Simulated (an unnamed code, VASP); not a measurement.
## HfO2 in two plane-wave programs

Aim: how closely do two programs agree when they are given the same cell, functional and k mesh?

Program: the unnamed code. Level of theory: plane waves, with VASP 6.6.1 beside it; electric field gradients at LDA, electric field gradients at PBE and electric field gradients at r2SCAN. Results are calculated unless marked as measured.

**1. Set-up**

The structure is tetragonal, space group P4_2/nmc (No. 137). Conventional cell: a = 3.558 Å, b = 3.558 Å, c = 5.172 Å, α = 90.00°, β = 90.00°, γ = 90.00°. Hf has 8 O at 2.05 to 2.37 Å nearest. Nearest to O lie 4 Hf at 2.05 to 2.37 Å. Farther neighbours and most contacts between anions are not listed.

As a file:

```cif
data_structure
_symmetry_space_group_name_H-M 'P4_2/nmc:1'
_symmetry_Int_Tables_number 137
_cell_length_a 3.5580
_cell_length_b 3.5580
_cell_length_c 5.1719
_cell_angle_alpha 90.000
_cell_angle_beta 90.000
_cell_angle_gamma 90.000
_cell_volume 65.47
loop_
_atom_site_label
_atom_site_type_symbol
_atom_site_symmetry_multiplicity
_atom_site_Wyckoff_symbol
_atom_site_fract_x
_atom_site_fract_y
_atom_site_fract_z
_atom_site_occupancy
Hf1 Hf 2 a 0.50000 0.50000 0.50000 1
O1 O 4 d 0.00000 0.50000 0.69721 1
```

**2. VASP: electric field gradients, LDA**

Field gradients test the density near the nuclei, where the PAW reconstruction matters most.

Lines of VASP's logs that name or quote its potential files are left out.

File INCAR:

```
SYSTEM = HfO2
PREC = Accurate
ENCUT = 560
EDIFF = 1E-07
NELM = 100
ISMEAR = -1
SIGMA = 0.05
LREAL = .FALSE.
ALGO = Normal
GGA = CA
NBANDS = 28
LORBIT = 11
LWAVE = .FALSE.
LCHARG = .FALSE.
KPAR = 2
LEFG = .TRUE.
ICORELEVEL = 1
LASPH = .TRUE.
```

File POSCAR:

```
HfO2
1.0
    3.5580193300      0.0000000000      0.0000000000
    0.0000000000      3.5580193300      0.0000000000
    0.0000000000      0.0000000000      5.1718612100
Hf O
2 4
Direct
    0.5000000000      0.5000000000      0.5000000000
    0.0000000000      0.0000000000      0.0000000000
    0.0000000000      0.5000000000      0.6972078800
    0.5000000000      0.0000000000      0.8027921200
    0.5000000000      0.0000000000      0.3027921200
    0.0000000000      0.5000000000      0.1972078800
```

File KPOINTS:

```
Automatic mesh
0
Gamma
8 8 6
0 0 0
```

PAW data sets: Hf_pv and O (PBE family, release 64).

Launch:

```console
$ mpirun -np 2 vasp_std
```

Numbers of over 12 decimals in the logs are rounded to 6 here.

Output:

```text
[banner, memory and clock lines left out]
running    2 mpi-ranks, on    1 nodes
 distrk:  each k-point on    1 cores,    2 groups
 distr:  one band on    1 cores,    1 groups

 POSCAR found type information on POSCAR HfO
 POSCAR found :  2 types and       6 ions
|                                                                             |
|               ----> ADVICE to this user running VASP <----                  |
|                                                                             |
|     You enforced a specific xc type in the INCAR file but a different       |
|     [... a line on the potential file left out ...]
|     I HOPE YOU KNOW WHAT YOU ARE DOING!                                     |
|                                                                             |

 LDA part: xc-table for (Slater(with rela. corr.)+CA(PZ))
 , standard interpolation
 POSCAR, INCAR and KPOINTS ok, starting setup
 FFT: planning ... GRIDC
 FFT: planning ... GRID_SOFT
 FFT: planning ... GRID
 WAVECAR not read
 entering main loop
       N       E                     dE             d eps       ncg     rms          rms(c)
DAV:   1     0.264255280673E+03    0.26426E+03   -0.26472E+04  3360   0.166E+03
DAV:   2    -0.624258623101E+02   -0.32668E+03   -0.31777E+03  4328   0.396E+02
DAV:   3    -0.765046883696E+02   -0.14079E+02   -0.14037E+02  4004   0.756E+01
DAV:   4    -0.766514686206E+02   -0.14678E+00   -0.14667E+00  4528   0.849E+00
DAV:   5    -0.766526515020E+02   -0.11829E-02   -0.11827E-02  4220   0.716E-01    0.761E+01
DAV:   6    -0.667565027608E+02    0.98961E+01   -0.54499E+01  3864   0.403E+01    0.631E+01
DAV:   7    -0.664412286608E+02    0.31527E+00   -0.26263E+00  4016   0.111E+01    0.347E+01
DAV:   8    -0.663850856580E+02    0.56143E-01   -0.22108E-01  4132   0.357E+00    0.558E+00
DAV:   9    -0.663690445855E+02    0.16041E-01   -0.59669E-02  3756   0.173E+00    0.271E+00
DAV:  10    -0.663678744238E+02    0.11702E-02   -0.61041E-03  4244   0.489E-01    0.774E-02
DAV:  11    -0.663678996619E+02   -0.25238E-04   -0.36895E-04  4132   0.123E-01    0.486E-02
DAV:  12    -0.663679024864E+02   -0.28246E-05   -0.17850E-05  3984   0.259E-02    0.436E-02
DAV:  13    -0.663679021381E+02    0.34830E-06   -0.20821E-06  4036   0.913E-03    0.129E-02
DAV:  14    -0.663679021351E+02    0.30163E-08   -0.10964E-07  2744   0.217E-03
ion   1
     0.0000000     0.0000000    -0.0000000    -2.0893467    -0.0000000     0.0000000
     0.0000654     0.0000000    -0.0000000    -2.0893467    -0.0000000     0.0000000
     0.0000901     0.0000000    -0.0000000    -2.0893467    -0.0000000     0.0000000
     0.0001241     0.0000000    -0.0000000    -2.0893467    -0.0000000     0.0000000
     0.0001709     0.0000000    -0.0000000    -2.0893467    -0.0000000     0.0000000

     0.0000000     0.0000000    -0.0000000   -99.4714603    -0.0000000     0.0000000
     0.0000654     0.0000000    -0.0000000   -99.4060335    -0.0000000     0.0000000
     0.0000901     0.0000000    -0.0000000   -99.3752039    -0.0000000     0.0000000
     0.0001241     0.0000000    -0.0000000   -99.3284465    -0.0000000     0.0000000
     0.0001709     0.0000000    -0.0000000   -99.2578598    -0.0000000     0.0000000

ion   2
     0.0000000     0.0000000    -0.0000000    -2.0893467    -0.0000000    -0.0000000
     0.0000654     0.0000000    -0.0000000    -2.0893467    -0.0000000    -0.0000000
     0.0000901     0.0000000    -0.0000000    -2.0893467    -0.0000000    -0.0000000
     0.0001241     0.0000000    -0.0000000    -2.0893467    -0.0000000    -0.0000000
     0.0001709     0.0000000    -0.0000000    -2.0893467    -0.0000000    -0.0000000

     0.0000000     0.0000000    -0.0000000   -99.4714603    -0.0000000    -0.0000000
     0.0000654     0.0000000    -0.0000000   -99.4060335    -0.0000000    -0.0000000
     0.0000901     0.0000000    -0.0000000   -99.3752039    -0.0000000    -0.0000000
     0.0001241     0.0000000    -0.0000000   -99.3284465    -0.0000000    -0.0000000
     0.0001709     0.0000000    -0.0000000   -99.2578598    -0.0000000    -0.0000000

ion   3
     0.0000000     0.0000000     0.0000000     0.8435193     0.0000000     4.8916933
     0.0000293     0.0000000     0.0000000     0.8435193     0.0000000     4.8916932
     0.0000403     0.0000000     0.0000000     0.8435193     0.0000000     4.8916932
     0.0000555     0.0000000     0.0000000     0.8435192     0.0000000     4.8916932
     0.0000765     0.0000000     0.0000000     0.8435192     0.0000000     4.8916931

     0.0000000     0.0000000     0.0000000     2.8211583     0.0000000    11.6160256
     0.0000293     0.0000000     0.0000000     2.8211575     0.0000000    11.6160230
     0.0000403     0.0000000     0.0000000     2.8211570     0.0000000    11.6160213
     0.0000555     0.0000000     0.0000000     2.8211562     0.0000000    11.6160184
     0.0000765     0.0000000     0.0000000     2.8211547     0.0000000    11.6160135

ion   4
     0.0000000    -0.0000000    -0.0000000     0.8435193     0.0000000     4.8916933
     0.0000293    -0.0000000    -0.0000000     0.8435193     0.0000000     4.8916932
     0.0000403    -0.0000000    -0.0000000     0.8435193     0.0000000     4.8916932
     0.0000555    -0.0000000    -0.0000000     0.8435192     0.0000000     4.8916932
     0.0000765    -0.0000000    -0.0000000     0.8435192     0.0000000     4.8916931

     0.0000000    -0.0000000    -0.0000000     2.8211583     0.0000000    11.6160256
     0.0000293    -0.0000000    -0.0000000     2.8211575     0.0000000    11.6160230
     0.0000403    -0.0000000    -0.0000000     2.8211570     0.0000000    11.6160213
     0.0000555    -0.0000000    -0.0000000     2.8211562     0.0000000    11.6160184
     0.0000765    -0.0000000    -0.0000000     2.8211547     0.0000000    11.6160135

ion   5
     0.0000000    -0.0000000     0.0000000     0.8435193     0.0000000    -4.8916933
     0.0000293    -0.0000000     0.0000000     0.8435193     0.0000000    -4.8916932
     0.0000403    -0.0000000     0.0000000     0.8435193     0.0000000    -4.8916932
     0.0000555    -0.0000000     0.0000000     0.8435192     0.0000000    -4.8916932
     0.0000765    -0.0000000     0.0000000     0.8435192     0.0000000    -4.8916931

     0.0000000    -0.0000000     0.0000000     2.8211583     0.0000000   -11.6160256
     0.0000293    -0.0000000     0.0000000     2.8211575     0.0000000   -11.6160230
     0.0000403    -0.0000000     0.0000000     2.8211570     0.0000000   -11.6160213
     0.0000555    -0.0000000     0.0000000     2.8211562     0.0000000   -11.6160184
     0.0000765    -0.0000000     0.0000000     2.8211547     0.0000000   -11.6160135

ion   6
     0.0000000     0.0000000    -0.0000000     0.8435193     0.0000000    -4.8916933
     0.0000293     0.0000000    -0.0000000     0.8435193     0.0000000    -4.8916932
     0.0000403     0.0000000    -0.0000000     0.8435193     0.0000000    -4.8916932
     0.0000555     0.0000000    -0.0000000     0.8435192     0.0000000    -4.8916932
     0.0000765     0.0000000    -0.0000000     0.8435192     0.0000000    -4.8916931

     0.0000000     0.0000000    -0.0000000     2.8211583     0.0000000   -11.6160256
     0.0000293     0.0000000    -0.0000000     2.8211575     0.0000000   -11.6160230
     0.0000403     0.0000000    -0.0000000     2.8211570     0.0000000   -11.6160213
     0.0000555     0.0000000    -0.0000000     2.8211562     0.0000000   -11.6160184
     0.0000765     0.0000000    -0.0000000     2.8211547     0.0000000   -11.6160135

   1 F= -.66367902E+02 E0= -.66367902E+02  d E =-.818356E-10
```

Parts of OUTCAR (step 2):

```text
ion  position               nearest neighbor table
   1  0.500  0.500  0.500-   3 2.05   5 2.05   5 2.05   3 2.05   4 2.37   4 2.37   6 2.37   6 2.37
                             2 3.61   2 3.61   2 3.61   2 3.61   2 3.61   2 3.61   2 3.61   2 3.61
   2  0.000  0.000  0.000-   4 2.05   6 2.05   6 2.05   4 2.05   3 2.37   5 2.37   3 2.37   5 2.37
                             1 3.61   1 3.61   1 3.61   1 3.61   1 3.61   1 3.61   1 3.61   1 3.61
   3  0.000  0.500  0.697-   1 2.05   1 2.05   2 2.37   2 2.37
   4  0.500  0.000  0.803-   2 2.05   2 2.05   1 2.37   1 2.37
   5  0.500  0.000  0.303-   1 2.05   1 2.05   2 2.37   2 2.37
   6  0.000  0.500  0.197-   2 2.05   2 2.05   1 2.37   1 2.37

  LATTYP: Found a simple tetragonal cell.
 ALAT       =     3.5580193300
 C/A-ratio  =     1.4535787275

 Subroutine GETGRP returns: Found 16 space group operations
 (whereof  8 operations were pure point group operations)

The static configuration has the point symmetry D_2d.
 The point group associated with its full space group is D_4h.

 Found     60 irreducible k-points:

   k-points           NKPTS =     60   k-points in BZ     NKDIM =     60   number of bands    NBANDS=     28

   dimension x,y,z NGX =    28 NGY =   28 NGZ =   40
   dimension x,y,z NGXF=    56 NGYF=   56 NGZF=   80

   ENCUT  =  560.0 eV  41.16 Ry    6.42 a.u.   6.87  6.87  9.98*2*pi/ulx,y,z

   NELECT =      44.0000    total number of electrons

 k-points in reciprocal lattice and weights: Automatic mesh
   0.00000000  0.00000000  0.00000000       0.003
   0.12500000  0.00000000  0.00000000       0.010
   0.25000000  0.00000000  0.00000000       0.010
   0.37500000  0.00000000  0.00000000       0.010
   0.50000000  0.00000000  0.00000000       0.005
   0.12500000  0.12500000  0.00000000       0.010
   0.25000000  0.12500000  0.00000000       0.021
   0.37500000  0.12500000  0.00000000       0.021
   0.50000000  0.12500000  0.00000000       0.010
[...]
0.50000000  0.37500000  0.50000000       0.010
   0.50000000  0.50000000  0.50000000       0.003

 the core state eigenenergies are
   1-  1s -65251.1712  2s -11149.8065  2p  -9787.0266  3s  -2533.0757  3p  -2126.1495
       3d  -1645.2465  4s   -502.4690  4p   -369.0047  4d   -196.7065  4f     -6.9472
       5s    -56.8745
   2-  1s -65251.1712  2s -11149.8065  2p  -9787.0266  3s  -2533.0757  3p  -2126.1495
       3d  -1645.2465  4s   -502.4690  4p   -369.0047  4d   -196.7065  4f     -6.9472
       5s    -56.8745
   3-  1s   -500.5510
   4-  1s   -500.5510
   5-  1s   -500.5510
   6-  1s   -500.5510

 E-fermi :   4.2188

 k-point     1 :       0.0000    0.0000    0.0000
  band No.  band energies     occupation
    ...
     18       1.8238      2.00000
     19       2.4119      2.00000
     20       3.0218      2.00000
     21       3.0563      2.00000
     22       3.0563      2.00000
     23       7.6925      0.00000
     24       7.7189      0.00000
     25       8.9998      0.00000
     26       9.1986      0.00000
     27       9.5587      0.00000
    ...

 k-point     2 :       0.1250    0.0000    0.0000
  band No.  band energies     occupation
    ...
     18       1.7069      2.00000
     19       2.4262      2.00000
     20       2.7425      2.00000
     21       2.9332      2.00000
     22       3.0555      2.00000
     23       7.8910      0.00000
     24       8.0075      0.00000
     25       8.9520      0.00000
     26       9.1936      0.00000
     27       9.9229      0.00000
    ...

 k-point     3 :       0.2500    0.0000    0.0000
  band No.  band energies     occupation
    ...
     18       1.3053      2.00000
     19       2.0687      2.00000
     20       2.3734      2.00000
     21       2.8413      2.00000
     22       3.1018      2.00000
     23       8.1692      0.00000
     24       8.5696      0.00000
     25       8.6649      0.00000
     26       9.1929      0.00000
     27      10.6049      0.00000
    ...

  Total       -2.7966204     -2.7966204     -3.0076013      0.0000000      0.0000000      0.0000000
  in kB      -68.4353728    -68.4353728    -73.5982317      0.0000000      0.0000000      0.0000000
  external PRESSURE =     -70.1563258 kB  Pullay stress =       0.0000000 kB

  energy-cutoff  :      560.00
  volume of cell :       65.47
      direct lattice vectors                 reciprocal lattice vectors
     3.558019330  0.000000000  0.000000000     0.281055247  0.000000000  0.000000000
     0.000000000  3.558019330  0.000000000     0.000000000  0.281055247  0.000000000
     0.000000000  0.000000000  5.171861210     0.000000000  0.000000000  0.193353990

 POSITION                                       TOTAL-FORCE (eV/Angst)
 -----------------------------------------------------------------------------------
      1.77901      1.77901      2.58593         0.000000      0.000000     -0.000000
      0.00000      0.00000      0.00000        -0.000000      0.000000     -0.000000
      0.00000      1.77901      3.60586         0.000000      0.000000      0.019299
      1.77901      0.00000      4.15193        -0.000000      0.000000     -0.019299
      1.77901      0.00000      1.56600        -0.000000      0.000000     -0.019299
      0.00000      1.77901      1.01993        -0.000000      0.000000      0.019299
 -----------------------------------------------------------------------------------
    total drift:                                0.000000      0.000000      0.000000

  FREE ENERGIE OF THE ION-ELECTRON SYSTEM (eV)
  ---------------------------------------------------
  free  energy   TOTEN  =       -66.3679021351 eV

  energy  without entropy=      -66.3679021350  energy(sigma->0) =      -66.36790214

 Electric field gradients after diagonalization (V/A^2)
 (convention: |V_zz| > |V_xx| > |V_yy|)
----------------------------------------------------------------------
 ion       V_xx      V_yy      V_zz     asymmetry (V_yy - V_xx)/ V_zz
----------------------------------------------------------------------
   1     -61.682   -61.682   123.365       0.000
   2     -61.682   -61.682   123.365       0.000
   3      -7.976    -3.923    11.899       0.341
   4      -7.976    -3.923    11.899       0.341
   5      -7.976    -3.923    11.899       0.341
   6      -7.976    -3.923    11.899       0.341
----------------------------------------------------------------------

 total charge
# of ion       s       p       d       tot
------------------------------------------
    1        0.314   6.629   1.514   8.457
    2        0.314   6.629   1.514   8.457
    3        1.547   3.533   0.000   5.080
    4        1.547   3.533   0.000   5.080
    5        1.547   3.533   0.000   5.080
    6        1.547   3.533   0.000   5.080
--------------------------------------------------
tot          6.817  27.390   3.029  37.235

[... 3 further parts left out ...]
```

These are scalar-relativistic Kohn-Sham levels of the ground state, with no core hole, so they are not binding energies. The PAW data sets were made with PBE, though LDA sets exist; this is a small mismatch.

(Part 1 of 3 ends here.)

[Lines on the potential files, build, host, timing and source positions are cut from VASP's logs without a mark.]

[Logs are printed without paths, hosts, clocks, repeated set-up lines and the standing remarks that a program may print on its own settings, such as how far it seeks lower states.]

[Hosts, paths, dates, database ids (printed as entryN), source tags and the programs' standing remarks are cut or masked in the printed files.]

[VASP's PBE data sets in a run with another functional are called a small mismatch above; for pressures it isn't always small: they can move by 1 GPa and more.]
